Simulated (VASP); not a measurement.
# LaTe (Pm-3m) in VASP: notebook

LaTe is run at these levels: PBEsol, PBEsol+D3(BJ), LDA; tasks: single point, relaxation of cell and atoms.

Everything below comes from runs of VASP 6.6.1. Logs are shortened: lines on timing, memory, paths and dates and some standing lists are left out, and cuts for length are marked.

## Step 1: The cell of the first run

It takes space group Pm-3m (No. 221, cubic). Conventional cell: a = 3.876 Å, b = 3.876 Å, c = 3.876 Å, α = 90.00°, β = 90.00°, γ = 90.00°. Within 4.4 Å of La (site symmetry m-3m) lie 8 Te at 3.36 Å and 6 La at 3.88 Å. Within 4.4 Å of Te (site symmetry m-3m) lie 8 La at 3.36 Å and 6 Te at 3.88 Å.

## Step 2: Single point, PBEsol

Contents of INCAR:

```
SYSTEM = LaTe
ALGO     = Normal         ! electronic algorithm
EDIFF    = 1E-6           ! SCF threshold, eV
ENCUT    = 500            ! plane-wave cutoff, eV
GGA      = PS             ! functional
GGA_COMPAT= .FALSE.      
ISIF     = 2              ! what is computed and relaxed
ISMEAR   = -1             ! smearing method
LASPH    = .TRUE.         ! aspherical terms in the spheres
LCHARG   = .FALSE.        ! write CHGCAR
LMAXMIX  = 6              ! l up to which the mixer works
LREAL    = .FALSE.        ! projectors in reciprocal space
LWAVE    = .FALSE.        ! write WAVECAR
NBANDS   = 16             ! bands
NELM     = 200            ! most SCF steps
PREC     = Accurate       ! precision mode
SIGMA    = 0.1            ! smearing width, eV
```

Contents of KPOINTS:

```
k-points
0
G
  6 6 6
  0 0 0
```

Contents of POSCAR:

```
LaTe
1.0
    3.8756835305      0.0000000000      0.0000000000
    0.0000000000      3.8756835305      0.0000000000
    0.0000000000      0.0000000000      3.8756835305
La Te
1 1
Direct
    0.0000000000      0.0000000000      0.0000000000
    0.5000000000      0.5000000000      0.5000000000
```

Potentials or basis: VASP PAW PBE potentials, release 64 (La, Te).

The run is started by

```bash
$ cat potpaw_PBE.64/La/POTCAR potpaw_PBE.64/Te/POTCAR > POTCAR
$ mpirun -np 1 vasp_std > vasp.out
```

OUTCAR:

```text
SYSTEM = LaTe
   EDIFF = 1E-6
   ENCUT = 500
   GGA = PS
   ISIF = 2
   ISMEAR = -1
   LASPH = .TRUE.
   LREAL = .FALSE.
   NELM = 200
   PREC = Accurate

 ion  position               nearest neighbor table
   1  0.000  0.000  0.000-   2 3.36   2 3.36   2 3.36   2 3.36   2 3.36   2 3.36   2 3.36   2 3.36

   2  0.500  0.500  0.500-   1 3.36   1 3.36   1 3.36   1 3.36   1 3.36   1 3.36   1 3.36   1 3.36

  LATTYP: Found a simple cubic cell.
 ALAT       =     3.8756835305

  Lattice vectors:

 A1 = (   3.8756835305,   0.0000000000,   0.0000000000)
 A2 = (   0.0000000000,   3.8756835305,   0.0000000000)
 A3 = (   0.0000000000,   0.0000000000,   3.8756835305)

Analysis of symmetry for initial positions (statically):
=====================================================================
 Subroutine PRICEL returns:
 Original cell was already a primitive cell.

 Routine SETGRP: Setting up the symmetry group for a
 simple cubic supercell.

 Subroutine GETGRP returns: Found 48 space group operations
 (whereof 48 operations were pure point group operations)
 out of a pool of 48 trial point group operations.

The static configuration has the point symmetry O_h .

Analysis of symmetry for dynamics (positions and initial velocities):
=====================================================================
 Subroutine PRICEL returns:
 Original cell was already a primitive cell.

 Routine SETGRP: Setting up the symmetry group for a
 simple cubic supercell.

 Subroutine GETGRP returns: Found 48 space group operations
 (whereof 48 operations were pure point group operations)
 out of a pool of 48 trial point group operations.

The dynamic configuration has the point symmetry O_h .

 Subroutine INISYM returns: Found 48 space group operations
 (whereof 48 operations are pure point group operations),
 and found     1 'primitive' translations

----------------------------------------------------------------------------------------

                                     Primitive cell

  volume of cell :      58.2163

  direct lattice vectors                    reciprocal lattice vectors
     3.875683530  0.000000000  0.000000000     0.258019003  0.000000000  0.000000000
     0.000000000  3.875683530  0.000000000     0.000000000  0.258019003  0.000000000
     0.000000000  0.000000000  3.875683530     0.000000000  0.000000000  0.258019003

  length of vectors
     3.875683530  3.875683530  3.875683530     0.258019003  0.258019003  0.258019003

  position of ions in fractional coordinates (direct lattice)
     0.000000000  0.000000000  0.000000000
     0.500000000  0.500000000  0.500000000

  ion indices of the primitive-cell ions
   primitive index   ion index
                 1           1
                 2           2

----------------------------------------------------------------------------------------

 KPOINTS: k-points

Automatic generation of k-mesh.
 Grid dimensions read from file:
 generate k-points for:    6    6    6

 Generating k-lattice:

  Cartesian coordinates                     Fractional coordinates (reciprocal lattice)
     0.043003167  0.000000000  0.000000000     0.166666667  0.000000000  0.000000000
     0.000000000  0.043003167  0.000000000     0.000000000  0.166666667  0.000000000
     0.000000000  0.000000000  0.043003167     0.000000000  0.000000000  0.166666667

  Length of vectors
     0.043003167  0.043003167  0.043003167

  Shift w.r.t. Gamma in fractional coordinates (k-lattice)
     0.000000000  0.000000000  0.000000000

 Subroutine IBZKPT returns following result:
 ===========================================

 Found     20 irreducible k-points:

 Following reciprocal coordinates:
            Coordinates               Weight
  0.000000  0.000000  0.000000      1.000000
  0.166667  0.000000  0.000000      6.000000
  0.333333  0.000000  0.000000      6.000000
  0.500000  0.000000  0.000000      3.000000
  0.166667  0.166667  0.000000     12.000000
  0.333333  0.166667  0.000000     24.000000
[... 12 lines left out ...]
  0.500000  0.500000  0.333333      6.000000
  0.500000  0.500000  0.500000      1.000000
   k-points           NKPTS =     20   k-points in BZ     NKDIM =     20   number of bands    NBANDS=     16
   number of dos      NEDOS =    301   number of ions     NIONS =      2
   total plane-waves  NPLWV =  21952
   dimension x,y,z NGX =    28 NGY =   28 NGZ =   28
   dimension x,y,z NGXF=    56 NGYF=   56 NGZF=   56
   ions per type =               1   1
   NGX,Y,Z   is equivalent  to a cutoff of  12.01, 12.01, 12.01 a.u.
   NGXF,Y,Z  is equivalent  to a cutoff of  24.02, 24.02, 24.02 a.u.
 SYSTEM =  LaTe
   PREC   = accura    normal or accurate (medium, high low for compatibility)
   ISTART =      0    job   : 0-new  1-cont  2-samecut
   ICHARG =      2    charge: 1-file 2-atom 10-const
   ISPIN  =      1    spin polarized calculation?
   LNONCOLLINEAR =      F non collinear calculations
   LSORBIT =      F    spin-orbit coupling
   LASPH  =      T    aspherical Exc in radial PAW
   ENCUT  =  500.0 eV  36.75 Ry    6.06 a.u.   7.07  7.07  7.07*2*pi/ulx,y,z
   NELM   =    200;   NELMIN=  2; NELMDL= -5     # of ELM steps
   EDIFF  = 0.1E-05   stopping-criterion for ELM
   LREAL  =      F    real-space projection
   EDIFFG = 0.1E-04   stopping-criterion for IOM
   NSW    =      0    number of steps for IOM
   IBRION =     -1    ionic relax: 0-MD 1-quasi-New 2-CG
   NFREE  =      0    steps in history (QN), initial steepest desc. (CG)
   ISIF   =      2    stress and relaxation
   ISYM   =      2    0-nonsym 1-usesym 2-fastsym
   POTIM  = 0.5000    time-step for ionic-motion
   TEBEG  =    0.0;   TEEND  =   0.0 temperature during run
   PSTRESS=    0.0 pullay stress
   NELECT =      17.0000    total number of electrons
   NUPDOWN=      -1.0000    fix difference up-down
   EMIN   =  10.00;   EMAX   =-10.00  energy-range for DOS
   EFERMI =   0.00;   METHOD = LEGACY
   ISMEAR =    -1;   SIGMA  =   0.10  broadening in eV -4-tet -1-fermi 0-gaus
   EFERMI_NEDOS =   21; number of points for ismear=-14 and -15
   IALGO  =     38    algorithm
   IMIX   =      4    mixing-type and parameters
     AMIX     =   0.40;   BMIX     =  1.00
     AMIX_MAG =   1.60;   BMIX_MAG =  1.00
  volume/ion in A,a.u.               =      29.11       196.43
  Fermi-wavevector in a.u.,A,eV,Ry     =   1.086116  2.052461 16.050081  1.179648
  Thomas-Fermi vector in A             =   2.222245
   LORBIT       =      0    0 simple, 1 ext, 2 COOP (PROOUT), +10 PAW based schemes
   GGA     = PS    functional components
   LHFCALC =     F    Hartree Fock is set to
   AEXX    =    0.0000 exact exchange contribution
   IVDW    =     0    specifies the selected vdW correction
   LEPSILON=     F    determine dielectric tensor
   LRPA    =     F    only Hartree local field effects (RPA)
 non-spin polarized calculation
  energy-cutoff  :      500.00
  volume of cell :       58.22
 maximum number of plane-waves:      1498
   NGX = 15   NGY = 15   NGZ = 15

 number of electron      16.9999999 magnetization

 Free energy of the ion-electron system (eV)
  ---------------------------------------------------
  ext. energy  EPLUGINS =         0.00000000
  ---------------------------------------------------
  free energy    TOTEN  =       -11.90851936 eV

  energy without entropy =      -11.84716082  energy(sigma->0) =      -11.87784009

 E-fermi :   9.4889     XC(G=0): -10.3683

 val. band max:        9.4362955276   @ k =   0.3333   0.3333   0.0000
 cond. band min:       9.6206952704   @ k =   0.5000   0.3333   0.1667
 fundamental gap:      0.1843997428
 Fermi energy:         9.4888539858

 k-point     1 :       0.0000    0.0000    0.0000
  band No.  band energies     occupation
      1     -23.5855      2.00000
      2      -7.0849      2.00000
      3      -7.0849      2.00000
      4      -7.0849      2.00000
      5      -2.8915      2.00000
      6       8.0465      2.00000
[... 8 lines left out ...]
     15      11.7664      0.00000
     16      11.7664      0.00000

 k-point     2 :       0.1667    0.0000    0.0000
  band No.  band energies     occupation
      1     -23.5728      2.00000
      2      -7.3228      2.00000
      3      -7.0637      2.00000
      4      -7.0637      2.00000
      5      -2.5790      2.00000
      6       6.4076      2.00000
[... 8 lines left out ...]
     15      11.5934      0.00000
     16      11.5934      0.00000

 k-point     3 :       0.3333    0.0000    0.0000
  band No.  band energies     occupation
      1     -23.5473      2.00000
      2      -7.7369      2.00000
      3      -7.0208      2.00000
      4      -7.0208      2.00000
      5      -1.9373      2.00000
      6       4.6838      2.00000
[... 8 lines left out ...]
     15      11.4954      0.00000
     16      11.4954      0.00000

 k-point     4 :       0.5000    0.0000    0.0000
  band No.  band energies     occupation
      1     -23.5345      2.00000
      2      -7.9221      2.00000
      3      -6.9990      2.00000
      4      -6.9990      2.00000
      5      -1.5788      2.00000
      6       3.9376      2.00000
[... 8 lines left out ...]
     15      11.4869      0.00000
     16      11.4869      0.00000

 k-point     5 :       0.1667    0.1667    0.0000
  band No.  band energies     occupation
      1     -23.5604      2.00000
      2      -7.3374      2.00000
      3      -7.2321      2.00000
      4      -7.0442      2.00000
      5      -2.3506      2.00000
      6       6.1829      2.00000
[... 8 lines left out ...]
     15      11.4941      0.00000
     16      11.5849      0.00000

 k-point     6 :       0.3333    0.1667    0.0000
  band No.  band energies     occupation
      1     -23.5352      2.00000
      2      -7.6831      2.00000
      3      -7.2045      2.00000
      4      -7.0045      2.00000
      5      -1.8991      2.00000
      6       4.9124      2.00000
[... 8 lines left out ...]
     15      11.4324      0.00000
     16      11.5139      0.00000
[... 191 lines left out ...]
 k-point    17 :       0.3333    0.3333    0.3333
  band No.  band energies     occupation
      1     -23.4762      2.00000
      2      -7.4910      2.00000
      3      -7.4179      2.00000
      4      -7.4179      2.00000
      5      -1.6207      2.00000
      6       5.1254      2.00000
[... 8 lines left out ...]
     15      11.4595      0.00000
     16      11.6479      0.00000

 k-point    18 :       0.5000    0.3333    0.3333
  band No.  band energies     occupation
      1     -23.4646      2.00000
      2      -7.5875      2.00000
      3      -7.4200      2.00000
      4      -7.3856      2.00000
      5      -1.5361      2.00000
      6       4.8524      2.00000
[... 8 lines left out ...]
     15      11.4526      0.00000
     16      11.7868      0.00000

 k-point    19 :       0.5000    0.5000    0.3333
  band No.  band energies     occupation
      1     -23.4531      2.00000
      2      -7.5418      2.00000
      3      -7.5418      2.00000
      4      -7.3717      2.00000
      5      -1.4168      2.00000
      6       4.6801      2.00000
[... 8 lines left out ...]
     15      11.4419      0.00000
     16      12.0345      0.00000

 k-point    20 :       0.5000    0.5000    0.5000
  band No.  band energies     occupation
      1     -23.4419      2.00000
      2      -7.5061      2.00000
      3      -7.5061      2.00000
      4      -7.5061      2.00000
      5      -1.1851      2.00000
      6       4.3762      2.00000
[... 8 lines left out ...]
     15      11.4432      0.00000
     16      13.8121      0.00000

------------------------ aborting loop because EDIFF is reached ----------------------------------------

  FORCE on cell =-STRESS in cart. coord.  units (eV):
  Direction    XX          YY          ZZ          XY          YZ          ZX
  --------------------------------------------------------------------------------------
  -------------------------------------------------------------------------------------
  Total        0.0011260      0.0011260      0.0011260      0.0000000      0.0000000      0.0000000
  in kB        0.0309885      0.0309885      0.0309885      0.0000000      0.0000000      0.0000000
  external PRESSURE =       0.0309885 kB  Pullay stress =       0.0000000 kB

 VOLUME and BASIS-vectors are now :
 -----------------------------------------------------------------------------
  energy-cutoff  :      500.00
  volume of cell :       58.22
      direct lattice vectors                 reciprocal lattice vectors
     3.875683530  0.000000000  0.000000000     0.258019003  0.000000000  0.000000000
     0.000000000  3.875683530  0.000000000     0.000000000  0.258019003  0.000000000
     0.000000000  0.000000000  3.875683530     0.000000000  0.000000000  0.258019003

 POSITION                                       TOTAL-FORCE (eV/Angst)
 -----------------------------------------------------------------------------------
      0.00000      0.00000      0.00000         0.000000      0.000000      0.000000
      1.93784      1.93784      1.93784         0.000000      0.000000      0.000000
 -----------------------------------------------------------------------------------
    total drift:                               -0.000000      0.000000      0.000000

  FREE ENERGIE OF THE ION-ELECTRON SYSTEM (eV)
  ---------------------------------------------------
  free  energy   TOTEN  =       -11.9085193602 eV

  energy  without entropy=      -11.8471608226  energy(sigma->0) =      -11.87784009
```

It took 28 s on 1 thread of Intel Xeon 8481C, shared host; peak memory 0.18 GiB.

Results:

| Item | Value |
| --- | --- |
| Free energy | -11.9085 eV |
| Pressure | 0.0 GPa |
| Band gap on the k mesh | zero (an odd number of electrons rules out a gap without spin polarisation) |

Caveat: the PAW data sets were made with another functional, which shifts forces and pressure a little; spin-orbit coupling is left out, which moves the levels of the heavy elements; an odd number of electrons without spin polarisation forces a metal; a magnetic or distorted state may lie lower.

(Part 1 of 2 ends here.)

The gap in the log of VASP goes by the Fermi energy; the results here count the filled bands.